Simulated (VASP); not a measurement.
# Sn2H7N4F4 (a cell with a defect) in VASP: a series of runs

One crystal, Sn2H7N4F4 (a cell with a defect), is run at these levels: PBE; tasks: single point.

All numbers are computed with VASP 6.6.1; they aren't measurements. Logs are shortened: lines on timing, memory, paths and dates and some standing lists are left out, and cuts for length are marked.

## (1) The crystal as given

The cell holds a defect, 17 atoms: a = 6.497 Å, b = 5.588 Å, c = 5.041 Å, α = 74.98°, β = 90.00°, γ = 106.90°.

## (2) Single point, PBE

INCAR

```
SYSTEM = Sn2H7N4F4
PREC = Accurate
ENCUT = 520
EDIFF = 1E-6
ISMEAR = -1
SIGMA = 0.05
LREAL = Auto
LASPH = .True.
NELM = 80
ALGO = Normal
ISIF = 2
LWAVE = .False.
LCHARG = .False.
GGA = PE
NBANDS = 56
```

KPOINTS

```
Automatic mesh
0
Gamma
  2 3 3
  0 0 0
```

POSCAR

```
Sn2H7N4F4
1.0
    0.0000000000      6.4971800000      0.0000000000
    5.3463170000     -1.6242950000      0.0000000000
    1.3651020000      0.0000000000     -4.8522960000
Sn F N H
2 4 4 7
Direct
    0.0007029060     -0.0056172638      0.0064703390
    0.5001159364     -0.0037879450      0.0016464371
    0.4588593211      0.7567791588      0.7488075748
    0.0574938864      0.2393063628      0.2539981073
    0.9225935722      0.7555317879      0.7529258314
    0.5664559524      0.2443357179      0.2463118491
    0.3054062833      0.2206400904      0.7650227851
    0.1981915514      0.7818254588      0.2162118717
    0.8080873754      0.2212523793      0.7736972353
    0.6943564288      0.7749729589      0.2394963127
    0.2993861329      0.2078450002      0.5650586856
    0.3530655081      0.4146322916      0.7649665231
    0.1484990133      0.5824901384      0.2466079975
    0.8107191436      0.2204028244      0.5700208726
    0.6928602638      0.7753609096      0.4435879427
    0.8561904211      0.4128180410      0.7824176431
    0.6470076143      0.5841783246      0.2288689725
```

Potentials or basis: VASP PAW PBE potentials, release 64 (Sn_d, F, N, H).

Command:

```bash
cat potpaw_PBE.64/Sn_d/POTCAR potpaw_PBE.64/F/POTCAR potpaw_PBE.64/N/POTCAR potpaw_PBE.64/H/POTCAR > POTCAR
mpirun -np 1 vasp_std > vasp.out
```

OUTCAR:

```text
SYSTEM = Sn2H7N4F4
   PREC = Accurate
   ENCUT = 520
   EDIFF = 1E-6
   ISMEAR = -1
   LREAL = Auto
   LASPH = .True.
   NELM = 80
   ISIF = 2
   GGA = PE

 ion  position               nearest neighbor table
   1  0.001  0.994  0.006-   4 2.04   5 2.04   8 2.10  10 2.16   9 2.17   7 2.18   2 3.24   2 3.26

   2  0.500  0.996  0.002-   3 2.04   6 2.04   8 2.10   9 2.17  10 2.17   7 2.18   1 3.24   1 3.26

   3  0.459  0.757  0.749-   2 2.04
   4  0.057  0.239  0.254-   1 2.04
   5  0.923  0.756  0.753-   1 2.04
   6  0.566  0.244  0.246-   2 2.04
   7  0.305  0.221  0.765-  11 1.03  12 1.04   2 2.18   1 2.18
   8  0.198  0.782  0.216-  13 1.03   1 2.10   2 2.10
   9  0.808  0.221  0.774-  14 1.03  16 1.04   2 2.17   1 2.17
  10  0.694  0.775  0.239-  15 1.03  17 1.04   1 2.16   2 2.17
  11  0.299  0.208  0.565-   7 1.03
  12  0.353  0.415  0.765-   7 1.04
  13  0.148  0.582  0.247-   8 1.03
  14  0.811  0.220  0.570-   9 1.03
  15  0.693  0.775  0.444-  10 1.03
  16  0.856  0.413  0.782-   9 1.04
  17  0.647  0.584  0.229-  10 1.04

  LATTYP: Found a triclinic cell.
 ALAT       =    10.1814285521
 B/A-ratio  =     1.1779880450
 C/A-ratio  =     1.0808491540
 COS(alpha) =     0.0039157115
 COS(beta)  =     0.5909793426
 COS(gamma) =     0.7991837528

  Lattice vectors:

 A1 = (   2.6161130000,  -1.6242950000,   9.7045920000)
 A2 = (  -2.7302040000,  -6.4971800000,   9.7045920000)
 A3 = (   9.3275320000,   3.2485900000,   4.8522960000)

Analysis of symmetry for initial positions (statically):
=====================================================================
 Subroutine PRICEL returns:
 Original cell was already a primitive cell.

 Routine SETGRP: Setting up the symmetry group for a
 triclinic supercell.

 Subroutine GETGRP returns: Found  1 space group operations
 (whereof  1 operations were pure point group operations)
 out of a pool of  2 trial point group operations.

The static configuration has the point symmetry C_1 .

Analysis of symmetry for dynamics (positions and initial velocities):
=====================================================================
 Subroutine PRICEL returns:
 Original cell was already a primitive cell.

 Routine SETGRP: Setting up the symmetry group for a
 triclinic supercell.
[... 120 lines left out ...]
   EDIFF  = 0.1E-05   stopping-criterion for ELM
   LREAL  =      T    real-space projection
   EDIFFG = 0.1E-04   stopping-criterion for IOM
   NSW    =      0    number of steps for IOM
   IBRION =     -1    ionic relax: 0-MD 1-quasi-New 2-CG
   NFREE  =      0    steps in history (QN), initial steepest desc. (CG)
   ISIF   =      2    stress and relaxation
   ISYM   =      2    0-nonsym 1-usesym 2-fastsym
   POTIM  = 0.5000    time-step for ionic-motion
   TEBEG  =    0.0;   TEEND  =   0.0 temperature during run
   PSTRESS=    0.0 pullay stress
   NELECT =      83.0000    total number of electrons
   NUPDOWN=      -1.0000    fix difference up-down
   EMIN   =  10.00;   EMAX   =-10.00  energy-range for DOS
   EFERMI =   0.00;   METHOD = LEGACY
   ISMEAR =    -1;   SIGMA  =   0.05  broadening in eV -4-tet -1-fermi 0-gaus
   EFERMI_NEDOS =   21; number of points for ismear=-14 and -15
   IALGO  =     38    algorithm
   IMIX   =      4    mixing-type and parameters
     AMIX     =   0.40;   BMIX     =  1.00
     AMIX_MAG =   1.60;   BMIX_MAG =  1.00
  volume/ion in A,a.u.               =       9.91        66.91
  Fermi-wavevector in a.u.,A,eV,Ry     =   1.292782  2.443003 22.739210  1.671285
  Thomas-Fermi vector in A             =   2.424468
   LORBIT       =      0    0 simple, 1 ext, 2 COOP (PROOUT), +10 PAW based schemes
   GGA     = PE    functional components
   LHFCALC =     F    Hartree Fock is set to
   AEXX    =    0.0000 exact exchange contribution
   IVDW    =     0    specifies the selected vdW correction
   LEPSILON=     F    determine dielectric tensor
   LRPA    =     F    only Hartree local field effects (RPA)
 non-spin polarized calculation
  energy-cutoff  :      520.00
  volume of cell :      168.55
 maximum number of plane-waves:      4553
   NGX = 25   NGY = 21   NGZ = 19

 number of electron      82.9999998 magnetization

 Free energy of the ion-electron system (eV)
  ---------------------------------------------------
  ext. energy  EPLUGINS =         0.00000000
  ---------------------------------------------------
  free energy    TOTEN  =       -86.18598553 eV

  energy without entropy =      -86.09941641  energy(sigma->0) =      -86.14270097

 E-fermi :   1.1784     XC(G=0):  -9.2293

 val. band max:        1.1682636534   @ k =   0.5000   0.3333   0.0000
 cond. band min:       1.1849745634   @ k =   0.0000   0.0000   0.0000
 fundamental gap:      0.0167109100
 Fermi energy:         1.1783872329

 k-point     1 :       0.0000    0.0000    0.0000
  band No.  band energies     occupation
      1     -20.8413      2.00000
      2     -20.7684      2.00000
      3     -20.0965      2.00000
      4     -20.0387      2.00000
      5     -19.1646      2.00000
      6     -18.8952      2.00000
[... 549 lines left out ...]
     52      11.3622      0.00000
     53      11.4862      0.00000
 [bands above 53 left out]

------------------------ aborting loop because EDIFF is reached ----------------------------------------

  FORCE on cell =-STRESS in cart. coord.  units (eV):
  Direction    XX          YY          ZZ          XY          YZ          ZX
  --------------------------------------------------------------------------------------
  -------------------------------------------------------------------------------------
  Total        1.5031106      3.1982687      2.0006356      0.0223438      0.0276059      0.0683744
  in kB       14.2881050     30.4017542     19.0174233      0.2123934      0.2624132      0.6499459
  external PRESSURE =      21.2357608 kB  Pullay stress =       0.0000000 kB

 VOLUME and BASIS-vectors are now :
 -----------------------------------------------------------------------------
  energy-cutoff  :      520.00
  volume of cell :      168.55
      direct lattice vectors                 reciprocal lattice vectors
     0.000000000  6.497180000  0.000000000     0.046761163  0.153912928  0.013155372
     5.346317000 -1.624295000  0.000000000     0.187044651  0.000000000  0.052621486
     1.365102000  0.000000000 -4.852296000     0.000000000  0.000000000 -0.206088005

 POSITION                                       TOTAL-FORCE (eV/Angst)
 -----------------------------------------------------------------------------------
      5.32512     -1.61060     -0.03140        -0.007861     -0.005004      0.009356
      5.32831      1.63120     -0.00799        -0.006609      0.004751     -0.000662
      5.06818      1.75206     -3.63344        -0.093577      0.004095      0.061402
      1.62614     -0.01516     -1.23247         0.093288      0.002210     -0.059212
      5.06713      4.76705     -3.65342        -0.090080     -0.002592      0.057792
      1.64254      3.28349     -1.19518         0.093500     -0.003070     -0.050227
[... 9 lines left out ...]
      3.27514      4.89229     -3.79652         0.013848     -0.003020     -0.006312
      3.43563      3.25485     -1.11054        -0.012980     -0.000525      0.011659
 -----------------------------------------------------------------------------------
    total drift:                               -0.002702      0.003031      0.005945

  FREE ENERGIE OF THE ION-ELECTRON SYSTEM (eV)
  ---------------------------------------------------
  free  energy   TOTEN  =       -86.1859855333 eV

  energy  without entropy=      -86.0994164072  energy(sigma->0) =      -86.14270097
```

OSZICAR:

```text
N       E                     dE             d eps       ncg     rms          rms(c)
DAV:   1     0.102544612016E+04    0.10254E+04   -0.38858E+04  1264   0.182E+03
DAV:   2     0.866775573498E+02   -0.93877E+03   -0.87691E+03  1264   0.588E+02
DAV:   3    -0.846125975180E+02   -0.17129E+03   -0.16835E+03  1216   0.208E+02
[... 10 lines left out ...]
DAV:  14    -0.861860716125E+02   -0.31638E-03   -0.10159E-03  1296   0.176E-01    0.184E-01
DAV:  15    -0.861859506381E+02    0.12097E-03   -0.14240E-04  1632   0.643E-02    0.573E-02
DAV:  16    -0.861859928657E+02   -0.42228E-04   -0.66937E-05  1488   0.425E-02    0.562E-02
DAV:  17    -0.861859851225E+02    0.77432E-05   -0.17012E-05  1368   0.254E-02    0.131E-02
DAV:  18    -0.861859865245E+02   -0.14019E-05   -0.23225E-06  1104   0.706E-03    0.147E-02
DAV:  19    -0.861859855333E+02    0.99118E-06   -0.87593E-07   920   0.565E-03
   1 F= -.86185986E+02 E0= -.86142701E+02  d E =-.865691E-01
```

stdout:

```text
POSCAR found type information on POSCAR SnF N H
 POSCAR found :  4 types and      17 ions
 scaLAPACK will be used
 LDA part: xc-table for (Slater+PW92), standard interpolation
 POSCAR, INCAR and KPOINTS ok, starting setup
 FFT: planning ... GRIDC
 FFT: planning ... GRID_SOFT
 FFT: planning ... GRID
 WAVECAR not read
 entering main loop
```

It took 5.3 min on 1 thread of Intel Xeon Platinum 8375C at 2.90GHz (Ice Lake), shared host; peak memory 0.29 GiB.

Results:

| Item | Value |
| --- | --- |
| Free energy | -86.1860 eV |
| Pressure | 2.1 GPa |
| Largest force | 0.112 eV/Å |
| Band gap on the k mesh | none (metal or under the smearing width) |

Forces in eV/Å, atoms in the order of the input:
```
Sn  -0.008 -0.005  0.009
Sn  -0.007  0.005 -0.001
F   -0.094  0.004  0.061
F    0.093  0.002 -0.059
F   -0.090 -0.003  0.058
F    0.093 -0.003 -0.050
N    0.017 -0.009  0.023
N   -0.007  0.004 -0.004
N    0.014  0.010  0.026
N    0.000 -0.006 -0.038
H   -0.004  0.004 -0.010
H    0.007  0.002 -0.007
H   -0.014 -0.002 -0.011
H   -0.006 -0.003 -0.012
H    0.003  0.002  0.009
H    0.014 -0.003 -0.006
H   -0.013 -0.001  0.012
```

Stress tensor (GPa, compression positive):
```
1.43 0.02 0.06
0.02 3.04 0.03
0.06 0.03 1.90
```

Caveat: the k mesh is coarse (spacing up to 0.51 Å⁻¹), so the values aren't converged; an odd number of electrons without spin polarisation forces a metal; a magnetic or distorted state may lie lower.

## (3) Single point, PBE

INCAR

```
ALGO = Fast
EDIFF = 1E-7
ENCUT = 520
GGA = PE
ISIF = 2
ISMEAR = -1
LASPH = T
LCHARG = T
LELF = T
LREAL = Auto
LVHAR = T
LWAVE = F
NBANDS = 56
NELM = 100
PREC = Accurate
SIGMA = 0.05
```

KPOINTS

```
k-points
0
Gamma
  2 3 3
```

POSCAR

```
Sn2H7N4F4
1.0
    0.0000000000      6.4971800000      0.0000000000
    5.3463170000     -1.6242950000      0.0000000000
    1.3651020000      0.0000000000     -4.8522960000
Sn F N H
2 4 4 7
Direct
    0.0009838179     -0.0018272283      0.0069950390
    0.5007184486     -0.0034446392     -0.0003756984
    0.4559783184      0.7562199050      0.7478024836
    0.0580977290      0.2457973476      0.2509354335
    0.9255206153      0.7579731708      0.7541943031
    0.5704766090      0.2478097970      0.2413191611
    0.3052579660      0.2187434867      0.7638344817
    0.2014555323      0.7957180533      0.2249539187
    0.8082289501      0.2229397800      0.7709880024
    0.6944116900      0.7755806329      0.2370226384
    0.2989809070      0.2067621764      0.5636156574
    0.3545082049      0.4121933630      0.7652150652
    0.1519982807      0.5992311674      0.3161208632
    0.8114709558      0.2224558129      0.5671896356
    0.6911179308      0.7745597922      0.4413566279
    0.8545557900      0.4139129825      0.7817078760
    0.6485440903      0.5853596129      0.2242396177
```

Potentials or basis: VASP PAW PBE potentials, release 64 (Sn_d, F, N, H).

Command:

```bash
cat potpaw_PBE.64/Sn_d/POTCAR potpaw_PBE.64/F/POTCAR potpaw_PBE.64/N/POTCAR potpaw_PBE.64/H/POTCAR > POTCAR
mpirun -np 1 vasp_std > vasp.out
```

It took 4.6 min on 1 thread of Intel Xeon Platinum 8375C at 2.90GHz (Ice Lake), shared host; peak memory 0.3 GiB.

It converged, with:

* Free energy: -86.1527 eV
* Pressure: 2.1 GPa
* Largest force: 0.131 eV/Å
* Band gap on the k mesh: none (metal or under the smearing width)

Forces on the atoms (eV/Å):
```
Sn   0.001  0.008  0.000
Sn  -0.007 -0.012 -0.007
F   -0.079  0.006  0.048
F    0.095 -0.014 -0.072
F   -0.085 -0.004  0.048
F    0.103  0.006 -0.065
N    0.024  0.000  0.028
N   -0.017  0.001 -0.041
N    0.017  0.003  0.022
N   -0.002 -0.001 -0.042
H   -0.002  0.000 -0.012
H    0.012 -0.003 -0.003
H   -0.066  0.002  0.114
H   -0.005  0.002 -0.008
H    0.012  0.002 -0.003
H    0.007  0.003 -0.010
H   -0.008  0.001  0.002
```

Stress tensor (GPa, compression positive):
```
 1.32 -0.02  0.37
-0.02  3.39  0.03
 0.37  0.03  1.71
```

Levels at points of the mesh, in eV from the Fermi level:
```
           k point  band 40  band 41  band 42  band 43  band 44  band 45
(0.00, 0.00, 0.00)    -1.11    -0.03     0.02     3.35     5.68     6.51
(0.50, 0.00, 0.00)    -1.49    -1.24     0.05     5.10     5.18     7.15
```

Caveat: the k mesh is coarse (spacing up to 0.51 Å⁻¹), so the values aren't converged; an odd number of electrons without spin polarisation forces a metal; a magnetic or distorted state may lie lower.
